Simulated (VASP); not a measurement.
# Ba2LiSi3 (P1) in VASP: further runs

Ba2LiSi3 is run at these levels: PBEsol; tasks: single point.

All numbers are computed with VASP 6.6.1; they aren't measurements. Logs are shortened: lines on timing, memory, paths and dates and some standing lists are left out, and cuts for length are marked.

## 1. The cell of the first run

The typed cell holds 24 atoms: a = 12.426 Å, b = 10.598 Å, c = 8.749 Å, α = 75.47°, β = 56.10°, γ = 43.21°.

## 2. Single point, PBEsol

File INCAR:

```
SYSTEM = Ba2LiSi3
PREC     = Accurate       ! precision mode
ENCUT    = 520            ! plane-wave cutoff, eV
EDIFF    = 1E-6           ! SCF threshold, eV
ISMEAR   = -1             ! smearing method
SIGMA    = 0.002          ! smearing width, eV
LREAL    = Auto         
LASPH    = .True.         ! aspherical terms in the spheres
NELM     = 100            ! most SCF steps
ALGO     = Normal         ! electronic algorithm
ISIF     = 2              ! what is computed and relaxed
LWAVE    = .False.        ! write WAVECAR
LCHARG   = .True.         ! write CHGCAR
GGA      = PS             ! functional
LELF     = .True.         ! ELF
LVHAR    = .True.       
NBANDS   = 88             ! bands
```

File KPOINTS:

```
regular mesh
0
Gamma
  1 1 1
  0 0 0
```

File POSCAR:

```
Ba2LiSi3
1.0
    0.1263700000      7.7176020000      9.7374330000
    4.4501540000      0.2304470000      9.6152530000
    4.4247990000      7.5452520000      0.1897590000
Ba Li Si
8 4 12
Direct
    0.8516234954      0.9006668741      0.1392998974
    0.1355704606      0.0972692578      0.8828208433
    0.3661917640      0.3815973129      0.1321545992
    0.1130940061      0.1328027239      0.3842921989
    0.6453025826      0.6125105030      0.3608044225
    0.3707799422      0.3843611975      0.6430524907
    0.6041840711      0.6275721165      0.8781317963
    0.8571379253      0.9016493723      0.6170460895
    0.0539712221      0.9552020869      0.3306779062
    0.8733264227      0.1312059783      0.7686791944
    0.0719466377      0.4360681660      0.0796731354
    0.3898323898      0.0456031361      0.4740093058
    0.6921526359      0.2855692222      0.1564603624
    0.7556769802      0.2144260268      0.3846222753
    0.2275632838      0.7894671167      0.6460389682
    0.3117127793      0.6666271432      0.8459628128
    0.5817224762      0.9441202750      0.5900171086
    0.9157945083      0.5793221834      0.8947294818
    0.6224468601      0.3507238496      0.6849048394
    0.3592328612      0.6473867772      0.3494244343
    0.9305850185      0.6065216248      0.4085806692
    0.0696185215      0.4006306476      0.5893226400
    0.3688151773      0.0723656809      0.9410493905
    0.6077760233      0.8642131674      0.0458130776
```

Potentials or basis: VASP PAW PBE potentials, release 64 (Ba_sv, Li_sv, Si).

Launch:

```
$ cat potpaw_PBE.64/Ba_sv/POTCAR potpaw_PBE.64/Li_sv/POTCAR potpaw_PBE.64/Si/POTCAR > POTCAR
$ mpirun -np 1 vasp_gam > vasp.out
```

OUTCAR:

```text
SYSTEM = Ba2LiSi3
   PREC = Accurate
   ENCUT = 520
   EDIFF = 1E-6
   ISMEAR = -1
   LREAL = Auto
   LASPH = .True.
   NELM = 100
   ISIF = 2
   GGA = PS

 ion  position               nearest neighbor table
   1  0.852  0.901  0.139-  13 2.96  21 3.27  17 3.30  16 3.40  14 3.47  11 3.47  10 3.55  15 3.72
                            18 3.82  24 3.82   3 4.22   8 4.22   6 4.33   3 4.43   6 4.43   8 4.53
   2  0.136  0.097  0.883-  12 2.99  23 3.03  16 3.33  15 3.40  13 3.42  22 3.46  17 3.61  18 3.63
                             9 3.67  10 3.67  14 3.76   7 4.03   4 4.33   5 4.35   5 4.41   4 4.43
   3  0.366  0.382  0.132-  21 3.21  19 3.28  16 3.31  13 3.51  22 3.54  11 3.55  20 3.70  24 3.90
                             1 4.22   6 4.24   8 4.36   8 4.40   1 4.43   6 4.51   7 4.63
   4  0.113  0.133  0.384-   9 2.67  10 3.01  23 3.17  22 3.29  12 3.36  15 3.52  11 3.54  20 3.57
                            24 3.62  21 3.71  19 3.75  14 3.85   5 4.17   7 4.32   2 4.33   2 4.43
   5  0.645  0.613  0.361-  12 3.11  15 3.22  24 3.30  11 3.31  14 3.34  20 3.35  18 3.43  19 3.48
                            16 3.70  21 3.75  13 3.81  17 3.84   4 4.17   7 4.29   2 4.35   2 4.41
   6  0.371  0.384  0.643-  14 2.94  19 3.10  15 3.24  20 3.26  16 3.26  17 3.28  11 3.31  13 3.51
                            18 3.53  23 3.67  22 3.90   8 4.09   3 4.24   1 4.33   1 4.43   3 4.51
   7  0.604  0.628  0.878-  23 3.24  24 3.24  20 3.44  22 3.48  16 3.51  19 3.55  17 3.59  18 3.60
                            13 3.61  10 3.62  21 3.73   2 4.03   5 4.29   4 4.32   4 4.43   5 4.48
   8  0.857  0.902  0.617-   9 2.66  14 3.18  10 3.22  17 3.25  19 3.28  21 3.28  24 3.45  18 3.51
                            20 3.75  22 3.84  23 3.94   6 4.09   1 4.22   3 4.36   3 4.40   1 4.53
   9  0.054  0.955  0.331-  14 2.32   8 2.66   4 2.67  20 2.73   2 3.67
  10  0.873  0.131  0.769-  19 2.61  15 2.66  13 2.85   4 3.01   8 3.22   1 3.55   7 3.62   2 3.67

  11  0.072  0.436  0.080-  23 2.56  18 2.58  21 2.64   6 3.31   5 3.31   1 3.47   4 3.54   3 3.55

  12  0.390  0.046  0.474-  17 2.51  22 2.57   2 2.99   5 3.11   4 3.36
  13  0.692  0.286  0.156-  14 2.30  20 2.65  10 2.85   1 2.96   2 3.42   3 3.51   6 3.51   7 3.61
                             5 3.81
  14  0.756  0.214  0.385-  19 2.30  13 2.30   9 2.32   6 2.94   8 3.18   5 3.34   1 3.47   2 3.76
                             4 3.85
  15  0.228  0.789  0.646-  16 2.18  20 2.30  10 2.66   5 3.22   6 3.24   2 3.40   4 3.52   1 3.72
[... 4 lines left out ...]
                             5 3.84
  18  0.916  0.579  0.895-  24 2.24  22 2.44  11 2.58   5 3.43   8 3.51   6 3.53   7 3.60   2 3.63
                             1 3.82
  19  0.622  0.351  0.685-  14 2.30  16 2.36  10 2.61   6 3.10   8 3.28   3 3.28   5 3.48   7 3.55
                             4 3.75
  20  0.359  0.647  0.349-  15 2.30  13 2.65   9 2.73   6 3.26   5 3.35   7 3.44   4 3.57   3 3.70
                             8 3.75
  21  0.931  0.607  0.409-  22 2.46  17 2.58  11 2.64   3 3.21   1 3.27   8 3.28   4 3.71   7 3.73
                             5 3.75
  22  0.070  0.401  0.589-  18 2.44  21 2.46  12 2.57   4 3.29   2 3.46   7 3.48   3 3.54   8 3.84
                             6 3.90
  23  0.369  0.072  0.941-  17 2.46  11 2.56  24 2.65   2 3.03   4 3.17   7 3.24   6 3.67   8 3.94

  24  0.608  0.864  0.046-  18 2.24  23 2.65   7 3.24   5 3.30   8 3.45   4 3.62   1 3.82   3 3.90

  Warning from LATTYP: Got some problem with cell dimensions!
[... 182 lines left out ...]
  volume/ion in A,a.u.               =      26.24       177.06
  Fermi-wavevector in a.u.,A,eV,Ry     =   0.991759  1.874153 13.382508  0.983587
  Thomas-Fermi vector in A             =   2.123523
   LORBIT       =      0    0 simple, 1 ext, 2 COOP (PROOUT), +10 PAW based schemes
   GGA     = PS    functional components
   LHFCALC =     F    Hartree Fock is set to
   AEXX    =    0.0000 exact exchange contribution
   IVDW    =     0    specifies the selected vdW correction
   LEPSILON=     F    determine dielectric tensor
   LRPA    =     F    only Hartree local field effects (RPA)
 non-spin polarized calculation
  energy-cutoff  :      520.00
  volume of cell :      629.70
 maximum number of plane-waves:      8492
 NGX is ok and might be reduce to    96
   NGX = 47   NGY = 39   NGZ = 33

 number of electron     139.9999998 magnetization

 Free energy of the ion-electron system (eV)
  ---------------------------------------------------
  ext. energy  EPLUGINS =         0.00000000
  ---------------------------------------------------
  free energy    TOTEN  =       -97.92651970 eV

  energy without entropy =      -97.92651970  energy(sigma->0) =      -97.92651970

 E-fermi :   3.8086     XC(G=0):  -9.0953

 val. band max:        3.7566560827   @ k =   0.0000   0.0000   0.0000
 cond. band min:       3.8680028788   @ k =   0.0000   0.0000   0.0000
 fundamental gap:      0.1113467960
 Fermi energy:         3.8086366217

 k-point     1 :       0.0000    0.0000    0.0000
  band No.  band energies     occupation
      1     -42.7408      2.00000
      2     -42.5584      2.00000
      3     -42.4279      2.00000
      4     -42.3461      2.00000
      5     -24.1038      2.00000
      6     -24.0602      2.00000
[... 74 lines left out ...]
     81       5.4725      0.00000
     82       5.6138      0.00000
 [bands above 82 left out]

------------------------ aborting loop because EDIFF is reached ----------------------------------------

  FORCE on cell =-STRESS in cart. coord.  units (eV):
  Direction    XX          YY          ZZ          XY          YZ          ZX
  --------------------------------------------------------------------------------------
  -------------------------------------------------------------------------------------
  Total       -0.1299237      3.1562736      1.1670670     -0.7979387     -1.3317066      0.5863132
  in kB       -0.3305714      8.0306671      2.9694279     -2.0302358     -3.3883287      1.4917864
  external PRESSURE =       3.5565078 kB  Pullay stress =       0.0000000 kB

 VOLUME and BASIS-vectors are now :
 -----------------------------------------------------------------------------
  energy-cutoff  :      520.00
  volume of cell :      629.70
      direct lattice vectors                 reciprocal lattice vectors
     0.126370000  7.717602000  9.737433000    -0.115143389  0.066223778  0.051703761
     4.450154000  0.230447000  9.615253000     0.114351144 -0.068385283  0.052716136
     4.424799000  7.545252000  0.189759000     0.114281003  0.066885827 -0.054494843

 POSITION                                       TOTAL-FORCE (eV/Angst)
 -----------------------------------------------------------------------------------
      4.73210      7.83110     16.97920        -0.694553      0.408213     -0.384826
      4.35630      7.72980      2.42290         0.625287     -0.634251     -0.308701
      2.32920      3.91120      7.26000         0.119751      0.425775      0.389183
      2.30570      3.80300      2.45110        -0.134053      0.471334      0.889753
      4.40380      7.84370     12.24150        -0.062676      0.262688     -0.059010
      4.60270      7.80210      7.42820         0.120276     -1.240954     -1.250269
[... 16 lines left out ...]
      4.53260      9.96350      4.46570        -1.362767      1.240909      0.925934
      4.12540      5.23540     14.23650         1.345789     -0.947392      0.092016
 -----------------------------------------------------------------------------------
    total drift:                                0.001514     -0.000938     -0.001317

  FREE ENERGIE OF THE ION-ELECTRON SYSTEM (eV)
  ---------------------------------------------------
  free  energy   TOTEN  =       -97.9265196967 eV

  energy  without entropy=      -97.9265196967  energy(sigma->0) =      -97.92651970
```

OSZICAR:

```text
N       E                     dE             d eps       ncg     rms          rms(c)
DAV:   1     0.130036093590E+04    0.13004E+04   -0.66172E+04   176   0.151E+03
DAV:   2     0.716813168215E+02   -0.12287E+04   -0.11692E+04   256   0.318E+02
DAV:   3    -0.879306063773E+02   -0.15961E+03   -0.15548E+03   248   0.108E+02
DAV:   4    -0.998842660971E+02   -0.11954E+02   -0.11721E+02   248   0.274E+01
DAV:   5    -0.101385301139E+03   -0.15010E+01   -0.14941E+01   288   0.761E+00    0.165E+01
DAV:   6    -0.982023043466E+02    0.31830E+01   -0.75936E+00   200   0.647E+00    0.985E+00
DAV:   7    -0.979487609829E+02    0.25354E+00   -0.39154E+00   216   0.393E+00    0.316E+00
DAV:   8    -0.979238235950E+02    0.24937E-01   -0.59147E-01   232   0.158E+00    0.122E+00
DAV:   9    -0.979252035836E+02   -0.13800E-02   -0.64625E-02   208   0.560E-01    0.409E-01
DAV:  10    -0.979257250936E+02   -0.52151E-03   -0.11296E-02   240   0.218E-01    0.257E-01
DAV:  11    -0.979263877873E+02   -0.66269E-03   -0.20373E-03   224   0.125E-01    0.950E-02
DAV:  12    -0.979265063616E+02   -0.11857E-03   -0.42214E-04   200   0.536E-02    0.373E-02
DAV:  13    -0.979265159810E+02   -0.96195E-05   -0.47322E-05   232   0.187E-02    0.147E-02
DAV:  14    -0.979265193258E+02   -0.33448E-05   -0.72320E-06   200   0.743E-03    0.490E-03
DAV:  15    -0.979265196967E+02   -0.37092E-06   -0.77423E-07   112   0.271E-03
   1 F= -.97926520E+02 E0= -.97926520E+02  d E =-.572736E-12
```

stdout:

```text
POSCAR found type information on POSCAR BaLiSi
 POSCAR found :  3 types and      24 ions
 scaLAPACK will be used
 -----------------------------------------------------------------------------
|                                                                             |
|                                                                             |
|     You enforced a specific xc type in the INCAR file but a different       |
|     I HOPE YOU KNOW WHAT YOU ARE DOING!                                     |
|                                                                             |
 -----------------------------------------------------------------------------

 LDA part: xc-table for (Slater+PW92), standard interpolation
 POSCAR, INCAR and KPOINTS ok, starting setup
 FFT: planning ... GRIDC
 FFT: planning ... GRID_SOFT
 FFT: planning ... GRID
 WAVECAR not read
 entering main loop
```

It took 7 min on 1 thread of Intel Xeon 8259CL, shared host; peak memory 0.88 GiB.

Results:

| Property | Result |
| --- | --- |
| Free energy | -97.9265 eV |
| Largest force | 2.167 eV/Å |

Forces on the atoms (eV/Å):
```
Ba  -0.695  0.408 -0.385
Ba   0.625 -0.634 -0.309
Ba   0.120  0.426  0.389
Ba  -0.134  0.471  0.890
Ba  -0.063  0.263 -0.059
Ba   0.120 -1.241 -1.250
Ba  -0.147  0.154 -0.224
Ba   0.079  1.297 -1.024
Li  -1.365  0.171  0.254
Li   0.415  0.374 -0.086
Li   0.072  0.037 -0.067
Li  -0.120 -0.712  0.376
Si   1.959 -0.387  0.507
Si  -0.935 -0.324  0.722
Si  -0.195 -2.098  0.509
Si   0.161  1.361 -0.217
Si  -0.366  1.115 -0.454
Si  -0.747 -0.593 -0.360
Si  -0.193  0.155  0.079
Si  -0.305 -0.323 -0.106
Si   1.065  0.187 -0.361
Si   0.665 -0.398  0.156
Si  -1.363  1.241  0.926
Si   1.346 -0.947  0.092
```

Levels at points of the mesh, in eV from the Fermi level:
| k point | band 67 | band 68 | band 69 | band 70 | band 71 | band 72 | band 73 | band 74 |
| --- | --- | --- | --- | --- | --- | --- | --- | --- |
| (0.00, 0.00, 0.00) | -0.70 | -0.47 | -0.43 | -0.05 | 0.06 | 0.27 | 0.45 | 0.53 |

Caveat: the k points lie up to 0.90 Å⁻¹ apart, too coarse for converged energies, forces and pressures; the cutoff is under 1.25 times the usual one of these potentials, so pressure, stress and relaxed cells hold a basis-set (Pulay) error; the PAW data sets were made with another functional, which shifts forces and pressure a little; spin-orbit coupling is left out, which moves the levels of the heavy elements.

[end of part 1 of 2]
